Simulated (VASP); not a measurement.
# CrNi3 (Pm-3m) in VASP: further runs, part 2 of 2

VASP 6.6.1. Earlier steps stand in the parts before.

### 3 Single point, PBEsol+D3(BJ), collinear spin, ferrimagnetic start

INCAR reads:

```
SYSTEM = CrNi3
ALGO = Normal
EDIFF = 1E-6
ENCUT = 520
GGA = PS
ISIF = 2
ISMEAR = -1
ISPIN = 2
IVDW = 12
LASPH = .TRUE.
LCHARG = .FALSE.
LMAXMIX = 4
LORBIT = 11
LREAL = .FALSE.
LWAVE = .FALSE.
MAGMOM = 2.4 1.2 -1.2 -1.2
NBANDS = 33
NELM = 150
PREC = Accurate
SIGMA = 0.1
```

KPOINTS reads:

```
k-points
0
G
  7 7 7
  0 0 0
```

POSCAR reads:

```
CrNi3
1.0
    3.5445650000      0.0000000000      0.0000000000
    0.0000000000      3.5445650000      0.0000000000
    0.0000000000      0.0000000000      3.5445650000
Cr Ni
1 3
Direct
    0.0000000000      0.0000000000      0.0000000000
    0.0000000000      0.5000000000      0.5000000000
    0.5000000000      0.5000000000      0.0000000000
    0.5000000000      0.0000000000      0.5000000000
```

Potentials or basis: VASP PAW PBE potentials, release 64 (Cr_pv, Ni).

The run is started by

```console
$ cat potpaw_PBE.64/Cr_pv/POTCAR potpaw_PBE.64/Ni/POTCAR > POTCAR
$ mpirun -np 1 vasp_std > vasp.out
```

OUTCAR:

```text
SYSTEM = CrNi3
   EDIFF = 1E-6
   ENCUT = 520
   GGA = PS
   ISIF = 2
   ISMEAR = -1
   ISPIN = 2
   IVDW = 12
   LASPH = .TRUE.
   LORBIT = 11
   LREAL = .FALSE.
   NELM = 150
   PREC = Accurate
 IVDW          = 12

 ion  position               nearest neighbor table
   1  0.000  0.000  0.000-   2 2.51   3 2.51   4 2.51   2 2.51   4 2.51   2 2.51   3 2.51   2 2.51
                             3 2.51   4 2.51   4 2.51   3 2.51
   2  0.000  0.500  0.500-   1 2.51   3 2.51   4 2.51   1 2.51   3 2.51   1 2.51   4 2.51   1 2.51
                             3 2.51   4 2.51   3 2.51   4 2.51
[... 1969 lines left out ...]
     0.000000000  3.544565000  0.000000000     0.000000000  0.282122066  0.000000000
     0.000000000  0.000000000  3.544565000     0.000000000  0.000000000  0.282122066

 POSITION                                       TOTAL-FORCE (eV/Angst)
 -----------------------------------------------------------------------------------
      0.00000      0.00000      0.00000         0.000000      0.000000      0.000000
      0.00000      1.77228      1.77228         0.000000      0.000000      0.000000
      1.77228      1.77228      0.00000         0.000000      0.000000      0.000000
      1.77228      0.00000      1.77228         0.000000      0.000000      0.000000
 -----------------------------------------------------------------------------------
    total drift:                                0.000000      0.000000      0.000000

  FREE ENERGIE OF THE ION-ELECTRON SYSTEM (eV)
  ---------------------------------------------------
  free  energy   TOTEN  =       -30.3751786791 eV

  energy  without entropy=      -30.2136486697  energy(sigma->0) =      -30.29441367

 total charge

# of ion       s       p       d       tot
------------------------------------------
    1        0.382   6.316   4.100  10.799
    2        0.523   0.536   8.331   9.390
    3        0.523   0.536   8.331   9.390
    4        0.523   0.536   8.331   9.390
--------------------------------------------------
tot          1.950   7.924  29.094  38.968

 magnetization (x)

# of ion       s       p       d       tot
------------------------------------------
    1        0.013   0.029   2.141   2.182
    2       -0.010   0.000   0.007  -0.002
    3       -0.010   0.000   0.007  -0.002
    4       -0.010   0.000   0.007  -0.002
--------------------------------------------------
tot         -0.016   0.029   2.162   2.176
```

stdout:

```text
POSCAR found type information on POSCAR CrNi
 POSCAR found :  2 types and       4 ions
 scaLAPACK will be used
 -----------------------------------------------------------------------------
|                                                                             |
|                                                                             |
|     You enforced a specific xc type in the INCAR file but a different       |
|     I HOPE YOU KNOW WHAT YOU ARE DOING!                                     |
|                                                                             |
 -----------------------------------------------------------------------------

 LDA part: xc-table for (Slater+PW92), standard interpolation
 POSCAR, INCAR and KPOINTS ok, starting setup
 FFT: planning ... GRIDC
 FFT: planning ... GRID_SOFT
 FFT: planning ... GRID
 WAVECAR not read
 entering main loop
```

Run time: 4.1 min. Hardware: 1 thread of Oxide Virtual Turin-like, shared host; peak memory 0.2 GiB.

Results:

```yaml
Free_energy: -30.3752 eV
Pressure: -14.1 GPa
Net_moment: 2.26 μB per cell
Site_moments: Cr +2.18; Ni -0.00 μB
Valence_electrons_inside_the_program's_atomic_spheres: Cr 10.80; Ni 9.39
Dispersion_energy_per_atom: -0.424 eV
```

Caveat: three body term missing; the cell stands under tension; an empty level that is flat over the whole mesh marks a ghost state of the potentials, not a band; the PAW data sets were made with another functional, which shifts forces and pressure a little.

### 4 Single point, PBEsol+D3(BJ), collinear spin, ferrimagnetic start

INCAR reads:

```
PREC = Accurate ; ENCUT = 520
EDIFF = 1E-7 ; ISMEAR = -1
SIGMA = 0.1 ; LREAL = F
LASPH = T ; NELM = 150
ALGO = Normal ; ISIF = 2
LWAVE = F ; LCHARG = T
ISPIN = 2 ; MAGMOM = 2.4 -1.2 1.2 -1.2
LORBIT = 11 ; LMAXMIX = 4
GGA = PS ; IVDW = 12
LELF = T ; LVHAR = T
NBANDS = 33
```

KPOINTS reads:

```
Automatic mesh
0
Gamma
  7 7 7
```

POSCAR is that of step 3.

The run is started by

```console
$ cat potpaw_PBE.64/Cr_pv/POTCAR potpaw_PBE.64/Ni/POTCAR > POTCAR
$ mpirun -np 1 vasp_std > vasp.out
```

Wall time 4.2 min (1 thread of Oxide Virtual Turin-like, shared host); peak memory 0.21 GiB.

It converged, with:

| Quantity | Value |
| --- | --- |
| Free energy | -30.3752 eV |
| Pressure | -14.1 GPa |
| Net moment | 2.26 μB per cell |
| Site moments | Cr +2.18; Ni -0.00 μB |
| Valence electrons inside the program's atomic spheres | Cr 10.80; Ni 9.39 |
| Dispersion energy per atom | -0.424 eV |

Levels at points of the mesh, in eV from the Fermi level:
Spin up:
```
           k point  band 20  band 21  band 22  band 23  band 24  band 25
(0.00, 0.00, 0.00)     0.33     0.33     0.84     0.84     0.84     2.46
```
Spin down:
| k point | band 16 | band 17 | band 18 | band 19 | band 20 | band 21 | band 22 | band 23 | band 24 | band 25 |
| --- | --- | --- | --- | --- | --- | --- | --- | --- | --- | --- |
| (0.00, 0.00, 0.00) | -0.33 | -0.09 | -0.09 | -0.09 | 1.64 | 1.64 | 2.22 | 2.22 | 2.22 | 2.63 |

Caveat: three body term missing; the cell stands under tension; an empty level that is flat over the whole mesh marks a ghost state of the potentials, not a band; the PAW data sets were made with another functional, which shifts forces and pressure a little.

### 5 Single point, PBEsol+D3(BJ), collinear spin, ferrimagnetic start

INCAR reads:

```
ALGO = Normal
EDIFF = 1E-7
ENCUT = 520
GGA = PS
ISIF = 2
ISMEAR = -1
ISPIN = 2
IVDW = 12
LASPH = True
LCHARG = False
LMAXMIX = 4
LORBIT = 11
LREAL = False
LWAVE = False
MAGMOM = 2.4 1.2 1.2 -1.2
NBANDS = 33
NELM = 150
PREC = Accurate
SIGMA = 0.1
```

KPOINTS reads:

```
k-points
0
Gamma
  7 7 7
```

POSCAR is that of step 4.

The run is started by

```console
$ cat potpaw_PBE.64/Cr_pv/POTCAR potpaw_PBE.64/Ni/POTCAR > POTCAR
$ mpirun -np 1 vasp_std > vasp.out
```

Run time: 3.6 min. Hardware: 1 thread of Oxide Virtual Turin-like, shared host; peak memory 0.21 GiB.

It converged, with:

```
Free energy                                           : -30.3752 eV
Pressure                                              : -14.1 GPa
Net moment                                            : 2.26 μB per cell
Site moments                                          : Cr +2.18; Ni -0.00 μB
Valence electrons inside the program's atomic spheres : Cr 10.80; Ni 9.39
Dispersion energy per atom                            : -0.424 eV
```

Levels at points of the mesh, in eV from the Fermi level:
Spin up:
```
           k point  band 20  band 21  band 22  band 23  band 24  band 25
(0.00, 0.00, 0.00)     0.33     0.33     0.84     0.84     0.84     2.46
```
Spin down:
```tsv
k point	band 16	band 17	band 18	band 19	band 20	band 21	band 22	band 23	band 24	band 25
(0.00, 0.00, 0.00)	-0.33	-0.09	-0.09	-0.09	1.64	1.64	2.22	2.22	2.22	2.63
```

Caveat: three body term missing; the cell stands under tension; an empty level that is flat over the whole mesh marks a ghost state of the potentials, not a band; the PAW data sets were made with another functional, which shifts forces and pressure a little.
